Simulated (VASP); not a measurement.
# ZnO (zincite): optical spectrum, part 2 of 2

Wanted: where ZnO (zincite) absorbs light, and how strongly it screens. The cell is of the wurtzite type, one of the forms listed for this formula. Left out of this account: 1 further run (dielectric: left out by a picked rule on small gaps (direct gap under 1 eV, or under 0.5 eV with spin-orbit coupling)). The start is a cell from a database of measured crystal structures.

VASP 6.6.1, plane waves and PAW; the level of theory is named at each step.

So far, gap on the k-mesh (eV): step 2 (ground state) 0.788; step 3 (spectrum) 0.788.

### 4. Spectrum at LDA

This step: LDA; plane waves and PAW (Zn, O) (VASP 6.6.1).

The spectrum is made again with LDA.

The input, INCAR:

```
SYSTEM = ZnO
PREC = Accurate
ENCUT = 520
EDIFF = 1E-07
NELM = 100
ISMEAR = 0
SIGMA = 0.05
LREAL = .FALSE.
ALGO = Normal
GGA = CA
NBANDS = 40
LWAVE = .FALSE.
LCHARG = .FALSE.
KPAR = 4
LOPTICS = .TRUE.
NEDOS = 2000
CSHIFT = 0.2
```

The input, POSCAR:

```
ZnO
1.0
    3.2493080000      0.0000000000      0.0000000000
   -1.6246540000      2.8139832727      0.0000000000
    0.0000000000      0.0000000000      5.2057090000
Zn O
2 2
Direct
    0.6666666667      0.3333333333      0.0000000000
    0.3333333333      0.6666666667      0.5000000000
    0.3333333333      0.6666666667      0.8790100000
    0.6666666667      0.3333333333      0.3790100000
```

The input, KPOINTS:

```
Automatic mesh
0
Gamma
11 11 6
0 0 0
```

The projector-augmented-wave data sets are Zn and O (PBE family, release 64).

On the command line:

```sh
mpirun -np 4 vasp_std
```

The log of the run:

```text
[banner, memory and clock lines left out]
running    4 mpi-ranks, on    1 nodes
 distrk:  each k-point on    1 cores,    4 groups
 distr:  one band on    1 cores,    1 groups

 POSCAR found type information on POSCAR ZnO
 POSCAR found :  2 types and       4 ions
|                                                                             |
|               ----> ADVICE to this user running VASP <----                  |
|                                                                             |
|     You enforced a specific xc type in the INCAR file but a different       |
|     [... a line on the potential file left out ...]
|     I HOPE YOU KNOW WHAT YOU ARE DOING!                                     |
|                                                                             |

 LDA part: xc-table for (Slater(with rela. corr.)+CA(PZ))
 , standard interpolation
 POSCAR, INCAR and KPOINTS ok, starting setup
 FFT: planning ... GRIDC
 FFT: planning ... GRID_SOFT
 FFT: planning ... GRID
 WAVECAR not read
 entering main loop
       N       E                     dE             d eps       ncg     rms          rms(c)
DAV:   1     0.316688682228E+03    0.31669E+03   -0.15706E+04  5720   0.131E+03
DAV:   2     0.145177994879E+02   -0.30217E+03   -0.26539E+03  5128   0.336E+02
DAV:   3    -0.232438167608E+02   -0.37762E+02   -0.36892E+02  5896   0.105E+02
DAV:   4    -0.240087556768E+02   -0.76494E+00   -0.76416E+00  5792   0.160E+01
DAV:   5    -0.240110040920E+02   -0.22484E-02   -0.22484E-02  5648   0.888E-01    0.137E+01
DAV:   6    -0.212032615785E+02    0.28077E+01   -0.16646E+00  7592   0.409E+01    0.909E+00
DAV:   7    -0.212502280740E+02   -0.46966E-01   -0.15351E+00  5528   0.980E+00    0.524E+00
DAV:   8    -0.212052764603E+02    0.44952E-01   -0.22159E-01  5840   0.273E+00    0.119E+00
DAV:   9    -0.211899427551E+02    0.15334E-01   -0.98115E-03  6880   0.132E+00    0.252E-01
DAV:  10    -0.211898970633E+02    0.45692E-04   -0.59006E-03  5696   0.379E-01    0.708E-02
DAV:  11    -0.211899347137E+02   -0.37650E-04   -0.98980E-05  5632   0.573E-02    0.277E-02
DAV:  12    -0.211899281048E+02    0.66088E-05   -0.16310E-05  7240   0.399E-02    0.529E-03
DAV:  13    -0.211899283251E+02   -0.22023E-06   -0.32860E-06  5768   0.181E-02    0.333E-03
DAV:  14    -0.211899283277E+02   -0.25866E-08   -0.19329E-07  5312   0.712E-03
   1 F= -.21189928E+02 E0= -.21189928E+02  d E =-.842690E-12
 optical routines
 imaginary and real dielectric function
 recalculating local potential from charge density
 direction            1
 direction            2
 direction            3
```

Wall time 39 s (4 MPI ranks of AMD EPYC 7R43, shared host); peak memory 1.2 GiB.

Parts of OUTCAR (step 4):

```text
 Found     64 irreducible k-points:

   NELECT =      36.0000    total number of electrons

 E-fermi :   0.9834

 k-point     1 :       0.0000    0.0000    0.0000
  band No.  band energies     occupation
    ...
     14      -0.0521      2.00000
     15      -0.0521      2.00000
     16       0.6974      2.00000
     17       0.7692      2.00000
     18       0.7692      2.00000
     19       1.5035      0.00000
     20       5.8454      0.00000
     21       8.8852      0.00000
     22      13.4027      0.00000
     23      13.4027      0.00000
    ...

 k-point     2 :       0.0909    0.0000    0.0000
  band No.  band energies     occupation
    ...
     14      -0.3601      2.00000
     15      -0.1653      2.00000
     16       0.2182      2.00000
     17       0.6413      2.00000
     18       0.7101      2.00000
     19       2.1596      0.00000
     20       6.1937      0.00000
     21       8.8785      0.00000
     22      12.5442      0.00000
     23      13.4854      0.00000
    ...

  Total       -1.9264045     -1.9264045     -1.3882705      0.0000000     -0.0000000      0.0000000
  in kB      -64.8434017    -64.8434017    -46.7296374      0.0000000     -0.0000000      0.0000000
  external PRESSURE =     -58.8054803 kB  Pullay stress =       0.0000000 kB

 POSITION                                       TOTAL-FORCE (eV/Angst)
 -----------------------------------------------------------------------------------
      1.62465      0.93799      0.00000         0.000000      0.000000     -0.055917
     -0.00000      1.87599      2.60285        -0.000000     -0.000000     -0.055917
     -0.00000      1.87599      4.57587        -0.000000      0.000000      0.055917
      1.62465      0.93799      1.97302         0.000000     -0.000000      0.055917
 -----------------------------------------------------------------------------------
    total drift:                               -0.000000     -0.000000     -0.000220

  FREE ENERGIE OF THE ION-ELECTRON SYSTEM (eV)
  ---------------------------------------------------
  free  energy   TOTEN  =       -21.1899283277 eV

  energy  without entropy=      -21.1899283277  energy(sigma->0) =      -21.18992833

[... 10 parts as in an earlier step ...]

[... 5 further parts left out ...]
```

The PAW data sets were made with PBE, though LDA sets exist; this is a small mismatch.

This step gave:

| Property | Result |
| --- | --- |
| free energy (TOTEN) | -21.19 eV |
| Fermi energy | 0.9834 eV |
| pressure | -5.881 GPa |
| gap on the k-mesh | 0.7343 eV |
| least direct gap on the k-mesh | 0.7343 eV |

The imaginary dielectric function has structure finer than the step of the table below, so its rows give means over 1 eV, whole bins alone (the curve runs from 0 to 25.0 eV). Peaks (eV: height): xx 0.7: 1.73, 1.5: 1.86, 6.4: 2.82, 10.1: 4.66; zz 0.8: 1.59, 1.5: 2.15, 2.7: 2.03, 3.8: 2.05, 6.4: 3.44, 10.6: 4.09, 12.5: 4.65.

Absorption under the direct gap is the tail of the CSHIFT broadening, and fine structure depends on the mesh. The imaginary dielectric function by photon energy; means over each step:

| photon energy (eV) | xx | zz |
| --- | --- | --- |
| 1 | 1.30 | 1.23 |
| 2 | 1.46 | 1.60 |
| 3 | 1.41 | 1.54 |
| 4 | 1.47 | 1.61 |
| 5 | 1.70 | 1.78 |
| 6 | 2.27 | 2.31 |
| 7 | 2.55 | 2.72 |
| 8 | 2.35 | 2.47 |
| 9 | 2.89 | 2.84 |
| 10 | 4.29 | 2.96 |
| 11 | 3.99 | 3.68 |
| 12 | 3.72 | 4.42 |
| 13 | 3.45 | 4.06 |
| 14 | 2.88 | 2.91 |
| 15 | 1.69 | 1.54 |
| 16 | 1.23 | 1.29 |
| 17 | 1.01 | 1.08 |
| 18 | 0.928 | 0.967 |
| 19 | 0.668 | 0.646 |
| 20 | 0.524 | 0.504 |
| 21 | 0.510 | 0.466 |
| 22 | 0.488 | 0.428 |
| 23 | 0.451 | 0.364 |
| 24 | 0.401 | 0.389 |

The real dielectric function by photon energy:

```csv
photon energy (eV),xx,zz
0.0,5.70,5.62
0.5,6.02,5.92
1.0,4.75,4.84
1.5,4.57,4.99
2.0,4.01,4.35
2.5,4.38,4.39
3.0,3.63,3.63
3.5,4.26,4.37
4.0,3.70,3.51
4.5,4.05,4.03
5.0,4.02,3.86
5.5,3.97,3.78
6.0,4.26,4.46
6.5,3.48,3.23
7.0,3.31,3.26
7.5,3.14,2.90
8.0,3.09,2.95
8.5,3.52,3.25
9.0,3.53,2.66
9.5,3.69,2.66
10.0,2.97,2.99
10.5,1.92,3.03
11.0,1.03,2.05
11.5,1.32,2.38
12.0,0.663,1.59
12.5,0.467,0.550
13.0,0.0448,-0.0558
13.5,-0.243,-0.727
14.0,-0.763,-1.33
14.5,-1.05,-1.26
15.0,-0.892,-0.898
15.5,-0.532,-0.458
16.0,-0.446,-0.346
16.5,-0.297,-0.307
17.0,-0.188,-0.267
17.5,-0.0894,-0.130
18.0,-0.103,-0.158
18.5,-0.110,-0.196
19.0,-0.0905,-0.185
19.5,0.0698,0.0456
20.0,0.183,0.113
20.5,0.258,0.236
21.0,0.303,0.233
21.5,0.332,0.332
22.0,0.385,0.332
22.5,0.394,0.367
23.0,0.423,0.477
23.5,0.440,0.518
24.0,0.484,0.561
24.5,0.530,0.588
```

### 5. Spectrum, one more run

This step: PBE; plane waves and PAW (Zn, O) (VASP 6.6.1).

This run repeats the step with a slip in the input.

INCAR, as its differences from that of step 4:

```diff
@@ -9,3 +9,3 @@
 ALGO = Normal
-GGA = CA
+GGA = PE
 NBANDS = 40
@@ -16,2 +16,2 @@
 NEDOS = 2000
-CSHIFT = 0.2
+CSHIFT = 2
```

POSCAR is that of step 4.

KPOINTS is that of step 4.

On the command line:

```sh
mpirun -np 4 vasp_std
```

The log of the run:

```text
[... set-up lines as in an earlier step ...]
 entering main loop
       N       E                     dE             d eps       ncg     rms          rms(c)
[... 15 cycles as in an earlier step ...]
   1 F= -.17817917E+02 E0= -.17817917E+02  d E =-.171626E-11
 optical routines
 imaginary and real dielectric function
 recalculating local potential from charge density
 direction            1
 direction            2
 direction            3
```

It took 35 s on 4 MPI ranks; peak memory 1.2 GiB; 2.3 min of CPU time.

OUTCAR, selected parts (step 5):

```text
   NELECT =      36.0000    total number of electrons

 E-fermi :   1.4119

[... 21 parts as in an earlier step ...]

[... 1 further part left out ...]
```

Convergence was reached, but on settings outside the sound range, so the numbers are no properties of the crystal.

Energy and pressure equal those of the sound run on this cell, within 0.05 meV an atom and 0.01 GPa.

The fault in the input: broadening far too wide (CSHIFT = 2.0). 

### 6. Results

* PBE, independent particles: eps xx at zero frequency 5.40, centre of weight of eps2 xx, over the range kept, at 10.69 eV, mesh 11×11×6 (not shown to be converged at so small a direct gap)
* LDA, independent particles: eps xx at zero frequency 5.70, centre of weight of eps2 xx, over the range kept, at 10.55 eV, mesh 11×11×6 (not shown to be converged at so small a direct gap)

**Reading.** Excitons and quasiparticle shifts are absent, so the onset tends to lie too low and its shape can differ. The given cell is kept, although it stands at +6.1 GPa at PBE and ENCUT = 520 eV, which holds the mismatch of the given cell with this functional and any basis-set error. The run with broadening far too wide isn't used: the broadening washes out the structure.

Comparison with the measured values:

```
                 quantity  measured              PBE              LDA
band gap (least gap) (eV)      3.38  0.79 (-2.59 eV)  0.73 (-2.65 eV)
```

Measured values from pmc:10652265 (2023).

How well it matches: The band gap is off by -2.59 eV at PBE: a clear miss. Local and semilocal functionals usually give gaps below the measured ones. Zero-point and thermal motion shift the measured gap. No cell relaxation is part of this session.

[Lines on the potential files, build, host, timing and source positions are cut from VASP's logs without a mark.]

[Logs are printed without paths, hosts, clocks, repeated set-up lines and the standing remarks that a program may print on its own settings, such as how far it seeks lower states.]

[Hosts, paths, dates, database ids (printed as entryN), source tags and the programs' standing remarks are cut or masked in the printed files.]
